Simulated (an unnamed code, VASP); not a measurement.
# Cross-check of LiCNO between VASP and the unnamed code, part 2 of 2

One calculation is typed for both programs; each brings its own data sets. How far apart do they land? The two relaxations start from unlike cells of this crystal (the structure described is the unnamed code's start), so only their ends are compared. Other levels of theory on this material are compared in a session of their own.

VASP 6.6.1 and the unnamed code.

So far: Starting point; the unnamed code: relaxation of cell and atoms, PBEsol with D3(BJ).

## 3. VASP: relaxation of cell and atoms, PBEsol with D3(BJ)

Level of this step: PBEsol with D3(BJ); plane waves and PAW (Li_sv, C, N, O) (VASP).

Its own start cell and the same functional, mesh and smearing now go to VASP, with its own data sets.

Lines of VASP's logs that name or quote its potential files are left out.

Input file INCAR:

```
SYSTEM = LiCNO
PREC = Accurate
ENCUT = 750
EDIFF = 1E-07
NELM = 120
ISMEAR = 0
SIGMA = 0.02
LREAL = .FALSE.
ALGO = Normal
GGA = PS
IVDW = 12
NBANDS = 15
LORBIT = 11
LWAVE = .FALSE.
LCHARG = .FALSE.
ISIF = 3
IBRION = 2
NSW = 80
EDIFFG = -0.005
LASPH = .TRUE.
GGA_COMPAT = .FALSE.
NELMIN = 4
EFERMI = MIDGAP
KPAR = 2
```

Input file POSCAR:

```
LiCNO
1.0
    1.5847409192      0.9149506728      4.7271472211
   -1.5847409192      0.9149506728      4.7271472211
    0.0000000000     -1.8299013457      4.7271472211
Li C N O
1 1 1 1
Direct
    0.0045619518      0.0045619518      0.0045619518
    0.4976908282      0.4976908282      0.4976908282
    0.4137547721      0.4137547721      0.4137547721
    0.5839925178      0.5839925178      0.5839925178
```

Input file KPOINTS:

```
Automatic mesh
0
Gamma
9 9 9
0 0 0
```

The projector-augmented-wave data sets are Li_sv, C, N and O (PBE family, release 64).

Run with:

```sh
$ mpirun -np 2 vasp_std
```

Numbers of over 12 decimals in the logs are rounded to 6 here.

Log:

```text
[banner, memory and clock lines left out]
running    2 mpi-ranks, on    1 nodes
 distrk:  each k-point on    1 cores,    2 groups
 distr:  one band on    1 cores,    1 groups

 POSCAR found type information on POSCAR LiC N O
 POSCAR found :  4 types and       4 ions
|                                                                             |
|               ----> ADVICE to this user running VASP <----                  |
|                                                                             |
|     You enforced a specific xc type in the INCAR file but a different       |
|     [... a line on the potential file left out ...]
|     I HOPE YOU KNOW WHAT YOU ARE DOING!                                     |
|                                                                             |

 LDA part: xc-table for (Slater+PW92), standard interpolation
 POSCAR, INCAR and KPOINTS ok, starting setup
 FFT: planning ... GRIDC
 FFT: planning ... GRID_SOFT
 FFT: planning ... GRID
 WAVECAR not read
 entering main loop
       N       E                     dE             d eps       ncg     rms          rms(c)
DAV:   1     0.978048300274E+02    0.97805E+02   -0.10846E+04  2550   0.151E+03
DAV:   2    -0.256578468889E+02   -0.12346E+03   -0.11717E+03  3340   0.307E+02
DAV:   3    -0.318954577974E+02   -0.62376E+01   -0.62093E+01  3649   0.740E+01
DAV:   4    -0.321468411623E+02   -0.25138E+00   -0.25125E+00  3624   0.122E+01
DAV:   5    -0.321501280265E+02   -0.32869E-02   -0.32866E-02  3597   0.147E+00    0.104E+01
DAV:   6    -0.295967794102E+02    0.25533E+01   -0.63672E+00  3467   0.224E+01    0.486E+00
DAV:   7    -0.294116332991E+02    0.18515E+00   -0.83330E-01  3236   0.727E+00    0.284E+00
DAV:   8    -0.293432773439E+02    0.68356E-01   -0.18745E-01  3260   0.357E+00    0.976E-01
DAV:   9    -0.293393031180E+02    0.39742E-02   -0.19176E-02  3411   0.136E+00    0.316E-01
DAV:  10    -0.293397391586E+02   -0.43604E-03   -0.23122E-03  3481   0.436E-01    0.109E-01
DAV:  11    -0.293400257108E+02   -0.28655E-03   -0.34421E-04  3089   0.201E-01    0.453E-02
DAV:  12    -0.293400804305E+02   -0.54720E-04   -0.10922E-04  3138   0.947E-02    0.119E-02
DAV:  13    -0.293400832102E+02   -0.27797E-05   -0.96198E-06  3565   0.277E-02    0.530E-03
DAV:  14    -0.293400838042E+02   -0.59393E-06   -0.18634E-06  3173   0.128E-02    0.142E-03
DAV:  15    -0.293400838086E+02   -0.44786E-08   -0.95820E-08  2893   0.278E-03
   1 F= -.29741162E+02 E0= -.29741162E+02  d E =-.297412E+02
[... from here on, the cycles between the ionic steps are left out ...]
   2 F= -.29741171E+02 E0= -.29741171E+02  d E =-.909382E-05
   3 F= -.29741173E+02 E0= -.29741173E+02  d E =-.105112E-04
   4 F= -.29741178E+02 E0= -.29741178E+02  d E =-.537570E-05
   5 F= -.29741191E+02 E0= -.29741191E+02  d E =-.177619E-04
   6 F= -.29741196E+02 E0= -.29741196E+02  d E =-.234899E-04
   7 F= -.29741197E+02 E0= -.29741197E+02  d E =-.244890E-04
   8 F= -.29741198E+02 E0= -.29741198E+02  d E =-.388626E-06
 trial-energy change:   -0.000000  1 .order   -0.000000   -0.000002    0.000001
 step:   0.1060(harm=  0.1060)  dis= 0.00004  next Energy=   -29.741198 (dE=-0.532E-06)
 bond charge predicted
       N       E                     dE             d eps       ncg     rms          rms(c)
DAV:   1    -0.293391165550E+02   -0.41614E-05   -0.51573E-06  2823   0.200E-02    0.106E-03
DAV:   2    -0.293391165443E+02    0.10707E-07   -0.11213E-07  2297   0.330E-03    0.617E-04
DAV:   3    -0.293391165382E+02    0.60909E-08   -0.23987E-08  1394   0.154E-03    0.172E-04
DAV:   4    -0.293391165363E+02    0.19245E-08   -0.33810E-09  1275   0.659E-04
   9 F= -.29741198E+02 E0= -.29741198E+02  d E =-.506532E-06
 curvature:  -0.06 expect dE=-0.167E-06 dE for cont linesearch -0.253E-10
 trial: gam= 0.25556 g(F)=  0.157E-05 g(S)=  0.100E-05 ort =-0.692E-07 (trialstep = 0.145E+00)
 search vector abs. value=  0.334E-05
 reached required accuracy - stopping structural energy minimisation
```

From OUTCAR (step 3):

```text
ion  position               nearest neighbor table
   1  0.005  0.005  0.005-   3 2.12   3 2.12   3 2.12   4 2.21   4 2.21   4 2.21
   2  0.498  0.498  0.498-   3 1.19   4 1.22
   3  0.414  0.414  0.414-   2 1.19   1 2.12   1 2.12   1 2.12
   4  0.584  0.584  0.584-   2 1.22   1 2.21   1 2.21   1 2.21

  LATTYP: Found a trigonal (rhomboedric) cell.
 ALAT       =     5.0689702470
 COS(alpha) =     0.8045178503

 Subroutine GETGRP returns: Found  6 space group operations
 (whereof  6 operations were pure point group operations)

The static configuration has the point symmetry C_3v.

 Found     85 irreducible k-points:

   k-points           NKPTS =     85   k-points in BZ     NKDIM =     85   number of bands    NBANDS=     15

   dimension x,y,z NGX =    48 NGY =   48 NGZ =   48
   dimension x,y,z NGXF=    96 NGYF=   96 NGZF=   96

   ENCUT  =  750.0 eV  55.12 Ry    7.42 a.u.  11.32 11.32 11.32*2*pi/ulx,y,z

   NELECT =      18.0000    total number of electrons

 k-points in reciprocal lattice and weights: Automatic mesh
   0.00000000  0.00000000  0.00000000       0.001
   0.11111111  0.00000000  0.00000000       0.008
   0.22222222 -0.00000000  0.00000000       0.008
   0.33333333 -0.00000000  0.00000000       0.008
   0.44444444 -0.00000000  0.00000000       0.008
   0.11111111  0.11111111  0.00000000       0.008
   0.22222222  0.11111111  0.00000000       0.016
   0.33333333  0.11111111  0.00000000       0.016
   0.44444444  0.11111111  0.00000000       0.016
[...]
0.44444444  0.44444444  0.44444444       0.003
  -0.44444444  0.44444444  0.44444444       0.008

 Edisp (eV)   -0.40209

 average (electrostatic) potential at core
       1 -61.1267       2 -54.8237       3 -66.0872       4 -74.6609

 E-fermi :   2.9354

 k-point     1 :       0.0000    0.0000    0.0000
  band No.  band energies     occupation
    ...
      5      -3.2932      2.00000
      6      -3.2932      2.00000
      7      -2.8767      2.00000
      8       0.4413      2.00000
      9       0.4413      2.00000
     10       5.2739      0.00000
     11       8.5290      0.00000
     12       8.5290      0.00000
     13      10.1439      0.00000
     14      14.3177      0.00000
    ...

 k-point     2 :       0.1111    0.0000    0.0000
  band No.  band energies     occupation
    ...
      5      -3.6025      2.00000
      6      -3.3402      2.00000
      7      -2.8608      2.00000
      8       0.1551      2.00000
      9       0.3573      2.00000
     10       5.7186      0.00000
     11       8.2302      0.00000
     12       8.5059      0.00000
     13      10.5670      0.00000
     14      14.2375      0.00000
    ...

 k-point     3 :       0.2222   -0.0000    0.0000
  band No.  band energies     occupation
    ...
      5      -4.2984      2.00000
      6      -3.4566      2.00000
      7      -2.8374      2.00000
      8      -0.4715      2.00000
      9       0.1521      2.00000
     10       6.6162      0.00000
     11       7.6525      0.00000
     12       8.4500      0.00000
     13      11.5640      0.00000
     14      13.5461      0.00000
    ...

 Edisp (eV)   -0.40208

  Total      -0.00172    -0.00172     0.00877     0.00000    -0.00000     0.00000
  in kB      -0.06737    -0.06737     0.34273     0.00000    -0.00000     0.00000
  external pressure =        0.07 kB  Pullay stress =        0.00 kB

  energy-cutoff  :      750.00
  volume of cell :       41.02
      direct lattice vectors                 reciprocal lattice vectors
     1.583005130  0.913948514  4.725351400     0.315854946  0.182358923  0.070541491
    -1.583005130  0.913948514  4.725351400    -0.315854946  0.182358923  0.070541491
     0.000000000 -1.827897029  4.725351400     0.000000000 -0.364717846  0.070541491

 POSITION                                       TOTAL-FORCE (eV/Angst)
 -----------------------------------------------------------------------------------
      0.00000     -0.00000      0.06462        -0.000000      0.000000     -0.003513
      0.00000     -0.00000      7.05529         0.000000     -0.000000      0.003672
      0.00000     -0.00000      5.86507         0.000000     -0.000000      0.001755
      0.00000     -0.00000      8.27910        -0.000000      0.000000     -0.001914
 -----------------------------------------------------------------------------------
    total drift:                                0.000000      0.000000     -0.000117

  FREE ENERGIE OF THE ION-ELECTRON SYSTEM (eV)
  ---------------------------------------------------
  free  energy   TOTEN  =       -29.7411978792 eV

  energy  without entropy=      -29.7411978792  energy(sigma->0) =      -29.74119788

 reached required accuracy - stopping structural energy minimisation

 total charge
# of ion       s       p       d       tot
------------------------------------------
    1        2.013   0.046   0.000   2.058
    2        0.926   1.794   0.000   2.720
    3        1.278   2.583   0.000   3.861
    4        1.568   3.587   0.000   5.155
--------------------------------------------------
tot          5.785   8.009   0.000  13.794

[... 3 further parts left out ...]
```

The run keeps the 6 symmetry operations of its start, so it cannot find a distortion of lower symmetry.

## 4. Comparison

Known differences besides the potentials themselves: the cutoff is 420 eV in the unnamed code and 750 eV in VASP; the unnamed code makes its cores anew for this functional, VASP keeps those of its PBE data sets; the unnamed code adds a Pulay correction to the stress that steers its cell, VASP none. Total energies have different zeros and are not compared.

Compared:

| quantity | unnamed code | VASP | difference |
| --- | --- | --- | --- |
| volume (Å³) | 41.44 | 41.02 | +1.03 % |
| edge a after relaxation, in the typed setting (Å) | 5.072 | 5.067 | +0.10 % |

## 5. What came out

| Quantity | Value |
| --- | --- |
| difference in volume (relaxation of cell and atoms, PBEsol with D3(BJ)) | 1.0 % |

In words: The difference in volume is 1.0 % (relaxation of cell and atoms, PBEsol with D3(BJ)), within the 1.2 % picked in this series as the mark of a large difference, as far as the stopping tolerances let one tell. 5 further pairs of this series are not shown here. Such differences can come from data sets, numerical settings and the points named under the comparisons, not from the functional's error against experiment.

[Lines on the potential files, build, host, timing and source positions are cut from VASP's logs without a mark.]

[Logs are printed without paths, hosts, clocks, repeated set-up lines and the standing remarks that a program may print on its own settings, such as how far it seeks lower states.]

[Hosts, paths, dates, database ids (printed as entryN), source tags and the programs' standing remarks are cut or masked in the printed files.]

[VASP runs that did not converge can be left out without a line of their own.]
